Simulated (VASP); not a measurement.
# Mn3Si (P1) in VASP: a series of runs

Mn3Si is run at these levels: PBEsol; tasks: single point.

Everything below comes from runs of VASP 6.6.1. Logs are shortened: lines on timing, memory, paths and dates and some standing lists are left out, and cuts for length are marked.

## (1) The cell of the first run

The typed cell holds 16 atoms: a = 5.988 Å, b = 5.988 Å, c = 5.988 Å, α = 90.00°, β = 90.00°, γ = 90.00°.

## (2) Single point, PBEsol

INCAR reads:

```
SYSTEM = Mn3Si
PREC     = Accurate       ! precision mode
ENCUT    = 520            ! plane-wave cutoff, eV
EDIFF    = 1E-7           ! SCF threshold, eV
ISMEAR   = -1             ! smearing method
SIGMA    = 0.24           ! smearing width, eV
LREAL    = Auto         
LASPH    = .True.         ! aspherical terms in the spheres
NELM     = 100            ! most SCF steps
ALGO     = Normal         ! electronic algorithm
ISIF     = 2              ! what is computed and relaxed
LWAVE    = .False.        ! write WAVECAR
LCHARG   = .True.         ! write CHGCAR
GGA      = PS             ! functional
LELF     = .True.         ! ELF
LVHAR    = .True.       
NBANDS   = 100            ! bands
```

KPOINTS reads:

```
Automatic mesh
0
Gamma
  3 3 3
  0 0 0
```

POSCAR reads:

```
Mn3Si
1.0
    5.9875460000      0.0000000000      0.0000000000
    0.0000000000      5.9875460000      0.0000000000
    0.0000000000      0.0000000000      5.9875460000
Mn Si
12 4
Direct
    0.5512943032      0.4553451447      0.4256334732
    0.2248834497      0.3385694239      0.2174179539
    0.7000363755      0.7654220945      0.7036104608
    0.0379120261      0.0446927673      0.4619421713
    0.8068414005      0.7381154149      0.2015683888
    0.2495012147      0.2561316439      0.6581661335
    0.0406510447      0.4578336434     -0.0329684315
    0.7428418922      0.3038807552      0.8064572698
    0.2240149804      0.7399525615      0.2166162899
    0.5065180293     -0.0226470076      0.0202253143
    0.2610251345      0.8243443975      0.8027662752
    0.7470506281      0.2068794127      0.2614426678
   -0.0695777536      0.0279079276     -0.0539453058
    0.4770902804      0.5346931781     -0.1195648434
    0.5061673013      0.0273400822      0.5270439676
   -0.0935107638      0.4849399069      0.4832530723
```

Potentials or basis: VASP PAW PBE potentials, release 64 (Mn_pv, Si).

Started as:

```console
> cat potpaw_PBE.64/Mn_pv/POTCAR potpaw_PBE.64/Si/POTCAR > POTCAR
> mpirun -np 1 vasp_std > vasp.out
```

OUTCAR:

```text
SYSTEM = Mn3Si
   PREC = Accurate
   ENCUT = 520
   EDIFF = 1E-7
   ISMEAR = -1
   LREAL = Auto
   LASPH = .True.
   NELM = 100
   ISIF = 2
   GGA = PS

 ion  position               nearest neighbor table
   1  0.551  0.455  0.426-  12 2.13  16 2.16   2 2.42   6 2.57   5 2.65  15 2.65   3 2.65   8 2.71
                            14 2.80   9 2.88
   2  0.225  0.339  0.217-   7 1.99   9 2.40   1 2.42   4 2.55  16 2.63   6 2.69  14 2.78  12 2.98
                            10 2.99  13 3.03  15 3.12
   3  0.700  0.765  0.704-  14 2.19  15 2.22  16 2.47  13 2.55  10 2.56   1 2.65  11 2.72   8 2.84
                             4 3.00   5 3.05   5 3.08   7 3.17
   4  0.038  0.045  0.462-   6 2.14  12 2.33   2 2.55   9 2.59  16 2.75  11 2.77   5 2.78  15 2.83
                            13 2.97   3 3.00   8 3.13  13 3.16
   5  0.807  0.738  0.202-  16 2.34  13 2.43   9 2.50  10 2.54   7 2.60   1 2.65   4 2.78  12 2.85
                            14 3.01   3 3.05   3 3.08
   6  0.250  0.256  0.658-   4 2.14  15 2.20  14 2.53   7 2.54   1 2.57  16 2.68   2 2.69  11 2.73
                            13 2.91   8 3.10  10 3.14   8 3.17
   7  0.041  0.458  0.967-   2 1.99   8 2.23   9 2.51   6 2.54   5 2.60  13 2.66  14 2.70  11 2.74
                            12 2.91  16 3.01   3 3.17
   8  0.743  0.304  0.806-  14 2.15  13 2.17   7 2.23  16 2.42   1 2.71  10 2.73  15 2.75  12 2.79
                             3 2.84   6 3.10   4 3.13   6 3.17
   9  0.224  0.740  0.217-   2 2.40   5 2.50  10 2.50   7 2.51  11 2.54   4 2.59  14 2.80   1 2.88
                            16 2.91  13 2.95  15 3.04
  10  0.507  0.977  0.020-  11 2.17  12 2.46   9 2.50   5 2.54   3 2.56  13 2.59   8 2.73  14 2.79
                            15 2.97   2 2.99  15 3.05   6 3.14
  11  0.261  0.824  0.803-  10 2.17  14 2.21  13 2.48  15 2.52   9 2.54   3 2.72   6 2.73   7 2.74
                             4 2.77
  12  0.747  0.207  0.261-   1 2.13   4 2.33  16 2.33  15 2.40  13 2.43  10 2.46   8 2.79   5 2.85
                             7 2.91   2 2.98
  13  0.930  0.028  0.946-   8 2.17   5 2.43  12 2.43  11 2.48   3 2.55  10 2.59   7 2.66   6 2.91
                             9 2.95   4 2.97   2 3.03   4 3.16
  14  0.477  0.535  0.880-   8 2.15   3 2.19  11 2.21   6 2.53   7 2.70   2 2.78  10 2.79   1 2.80
                             9 2.80   5 3.01
  15  0.506  0.027  0.527-   6 2.20   3 2.22  12 2.40  11 2.52   1 2.65   8 2.75   4 2.83  10 2.97
                             9 3.04  10 3.05   2 3.12
  16  0.906  0.485  0.483-   1 2.16  12 2.33   5 2.34   8 2.42   3 2.47   2 2.63   6 2.68   4 2.75
                             9 2.91   7 3.01

  LATTYP: Found a simple cubic cell.
 ALAT       =     5.9875460000

  Lattice vectors:

 A1 = (   5.9875460000,   0.0000000000,   0.0000000000)
 A2 = (   0.0000000000,   5.9875460000,   0.0000000000)
 A3 = (   0.0000000000,   0.0000000000,   5.9875460000)

Analysis of symmetry for initial positions (statically):
=====================================================================
 Subroutine PRICEL returns:
[... 154 lines left out ...]
   EFERMI =   0.00;   METHOD = LEGACY
   ISMEAR =    -1;   SIGMA  =   0.24  broadening in eV -4-tet -1-fermi 0-gaus
   EFERMI_NEDOS =   21; number of points for ismear=-14 and -15
   IALGO  =     38    algorithm
   IMIX   =      4    mixing-type and parameters
     AMIX     =   0.40;   BMIX     =  1.00
     AMIX_MAG =   1.60;   BMIX_MAG =  1.00
  volume/ion in A,a.u.               =      13.42        90.54
  Fermi-wavevector in a.u.,A,eV,Ry     =   1.520555  2.873432 31.457858  2.312087
  Thomas-Fermi vector in A             =   2.629390
   LORBIT       =      0    0 simple, 1 ext, 2 COOP (PROOUT), +10 PAW based schemes
   GGA     = PS    functional components
   LHFCALC =     F    Hartree Fock is set to
   AEXX    =    0.0000 exact exchange contribution
   IVDW    =     0    specifies the selected vdW correction
   LEPSILON=     F    determine dielectric tensor
   LRPA    =     F    only Hartree local field effects (RPA)
 non-spin polarized calculation
  energy-cutoff  :      520.00
  volume of cell :      214.66
 maximum number of plane-waves:      5794
 NGX is ok and might be reduce to    48
   NGX = 23   NGY = 23   NGZ = 23

 number of electron     172.0000012 magnetization

 Free energy of the ion-electron system (eV)
  ---------------------------------------------------
  ext. energy  EPLUGINS =         0.00000000
  ---------------------------------------------------
  free energy    TOTEN  =      -135.26139724 eV

  energy without entropy =     -130.69404991  energy(sigma->0) =     -132.97772358

 E-fermi :   8.3646     XC(G=0): -12.4027

 val. band max:        8.3582100607   @ k =  -0.3333   0.3333   0.0000
 cond. band min:       8.3658986501   @ k =   0.3333   0.0000   0.0000
 fundamental gap:      0.0076885894
 Fermi energy:         8.3646125266

 k-point     1 :       0.0000    0.0000    0.0000
  band No.  band energies     occupation
      1     -40.3536      2.00000
      2     -39.9588      2.00000
      3     -39.9112      2.00000
      4     -39.8734      2.00000
      5     -39.6703      2.00000
      6     -39.5950      2.00000
[... 1403 lines left out ...]
     97       9.1918      0.06173
     98       9.2421      0.05036
 [bands above 98 left out]

------------------------ aborting loop because EDIFF is reached ----------------------------------------

  FORCE on cell =-STRESS in cart. coord.  units (eV):
  Direction    XX          YY          ZZ          XY          YZ          ZX
  --------------------------------------------------------------------------------------
  -------------------------------------------------------------------------------------
  Total      -18.8322250    -20.1244752    -28.0173414     -4.9207411     -1.2475137      2.4865257
  in kB     -140.5612559   -150.2064414   -209.1177587    -36.7277655     -9.3112785     18.5591014
  external PRESSURE =    -166.6284854 kB  Pullay stress =       0.0000000 kB

 VOLUME and BASIS-vectors are now :
 -----------------------------------------------------------------------------
  energy-cutoff  :      520.00
  volume of cell :      214.66
      direct lattice vectors                 reciprocal lattice vectors
     5.987546000  0.000000000  0.000000000     0.167013331  0.000000000  0.000000000
     0.000000000  5.987546000  0.000000000     0.000000000  0.167013331  0.000000000
     0.000000000  0.000000000  5.987546000     0.000000000  0.000000000  0.167013331

 POSITION                                       TOTAL-FORCE (eV/Angst)
 -----------------------------------------------------------------------------------
      3.30090      2.72640      2.54850        -2.656279      0.053172      0.236644
      1.34650      2.02720      1.30180         0.245464     -1.202355      0.915743
      4.19150      4.58300      4.21290         2.372611      0.459516      0.185701
      0.22700      0.26760      2.76590        -0.379921     -0.520039     -0.228312
      4.83100      4.41950      1.20690        -0.656271      0.360597     -0.386449
      1.49390      1.53360      3.94080        -1.176992      1.274887      1.015223
[... 8 lines left out ...]
      3.03070      0.16370      3.15570        -0.127959     -0.382014     -1.540387
      5.42765      2.90360      2.89350         3.683949      0.343683      1.046938
 -----------------------------------------------------------------------------------
    total drift:                               -0.000395     -0.001053     -0.004782

  FREE ENERGIE OF THE ION-ELECTRON SYSTEM (eV)
  ---------------------------------------------------
  free  energy   TOTEN  =      -135.2613972396 eV

  energy  without entropy=     -130.6940499119  energy(sigma->0) =     -132.97772358
```

Wall time 45 min (1 thread of Oxide Virtual Turin-like, shared host); peak memory 0.41 GiB.

Results:

- Free energy: -135.2614 eV
- Pressure: -16.7 GPa
- Largest force: 3.845 eV/Å
- Band gap on the k mesh: zero (bands 86 and 87 overlap by 0.02 eV)

Forces on the atoms (eV/Å):
```
Mn  -2.656  0.053  0.237
Mn   0.245 -1.202  0.916
Mn   2.373  0.460  0.186
Mn  -0.380 -0.520 -0.228
Mn  -0.656  0.361 -0.386
Mn  -1.177  1.275  1.015
Mn  -0.039  0.939 -0.799
Mn  -0.342 -0.665 -1.815
Mn  -0.183  0.712  0.050
Mn   0.095 -0.100  0.154
Mn  -1.075  0.499 -0.676
Mn   0.046  0.434 -0.889
Si   1.856 -1.542  0.477
Si  -1.663 -0.665  2.253
Si  -0.128 -0.382 -1.540
Si   3.684  0.344  1.047
```

Caveat: the highest band is partly filled, so the run has too few bands; atoms lie so close that the PAW spheres overlap strongly, which falsifies energies and pressures; the stress differs along the axes, from -21 to -14 GPa; the PAW data sets were made with another functional, which shifts forces and pressure a little; the run has no spin polarisation.

## (3) Single point, PBEsol

INCAR reads:

```
SYSTEM = Mn3Si
PREC = Accurate ; ENCUT = 520
EDIFF = 1E-7 ; ISMEAR = -1
SIGMA = 0.24 ; LREAL = Auto
LASPH = .True. ; NELM = 60
ALGO = Normal ; ISIF = 2
LWAVE = .False. ; LCHARG = .True.
GGA = PS ; LELF = .True.
LVHAR = .True. ; NBANDS = 100
```

KPOINTS reads:

```
regular mesh
0
Gamma
  3 3 3
  0 0 0
```

POSCAR reads:

```
Mn3Si
1.0
    5.9875460000      0.0000000000      0.0000000000
    0.0000000000      5.9875460000      0.0000000000
    0.0000000000      0.0000000000      5.9875460000
Mn Si
12 4
Direct
    0.5767137321      0.5856489453      0.4929565468
    0.2346370283      0.3650744395      0.1386377658
    0.7873843474      0.7961358460      0.7423909562
    0.0548471778      0.1264791953      0.4763721231
    0.7798186436      0.8443525945      0.1886582583
    0.3863352365      0.2399647535      0.7018902235
    0.0590559137      0.5321545755     -0.1210178594
    0.7094893300      0.3548365223      0.7083536394
    0.2702943744      0.7534973427      0.2789957689
    0.4480299609     -0.0567511298     -0.0929763212
    0.1949713622      0.8428995786      0.5865007133
    0.7520109240      0.3041145738      0.2019358181
    0.0315321168      0.0529599272     -0.0079665359
    0.5555030391      0.5890393159     -0.0082170559
    0.5883879640     -0.0369767514      0.4876622242
   -0.0184215704      0.5357119595      0.4424684169
```

Potentials or basis: VASP PAW PBE potentials, release 64 (Mn_pv, Si).

Started as:

```console
> cat potpaw_PBE.64/Mn_pv/POTCAR potpaw_PBE.64/Si/POTCAR > POTCAR
> mpirun -np 1 vasp_std > vasp.out
```

Run time: 52 min. Hardware: 1 thread of Oxide Virtual Turin-like, shared host; peak memory 0.41 GiB.

Results (log left out):

| Quantity | Value |
| --- | --- |
| Free energy | -135.0737 eV |
| Pressure | -14.9 GPa |
| Largest force | 3.723 eV/Å |
| Band gap on the k mesh | zero (bands 86 and 87 overlap by 0.06 eV) |

Forces on the atoms (eV/Å):
```
Mn  -0.979 -0.688 -1.672
Mn   0.298 -0.108  0.733
Mn   1.599 -0.283  0.710
Mn  -1.427  0.884 -0.533
Mn   0.584 -0.875  0.046
Mn  -2.330  0.358  0.640
Mn   0.261 -0.196  0.450
Mn   2.092 -1.538  0.283
Mn   0.729  0.093 -3.324
Mn  -0.165  1.107 -0.063
Mn   0.287 -0.148  3.709
Mn   0.174 -0.132 -0.045
Si   0.666  0.167 -0.701
Si  -0.594 -1.565  0.532
Si  -1.174  3.302 -0.661
Si  -0.021 -0.378 -0.104
```

Stress tensor (GPa, compression positive):
```
-15.23  -2.56   2.26
 -2.56 -12.26  -3.74
  2.26  -3.74 -17.24
```

Levels at points of the mesh, in eV from the Fermi level:
```csv
k point,band 83,band 84,band 85,band 86,band 87,band 88,band 89,band 90
"(0.00, 0.00, 0.00)",-0.30,-0.19,-0.14,-0.09,-0.03,0.08,0.18,0.21
```

Caveat: the highest band is partly filled, so the run has too few bands; atoms lie so close that the PAW spheres overlap strongly, which falsifies energies and pressures; the cell stands under tension; the PAW data sets were made with another functional, which shifts forces and pressure a little; the run has no spin polarisation. Spin polarisation is off, so any magnetic state and its effect on volume and gap are missing.
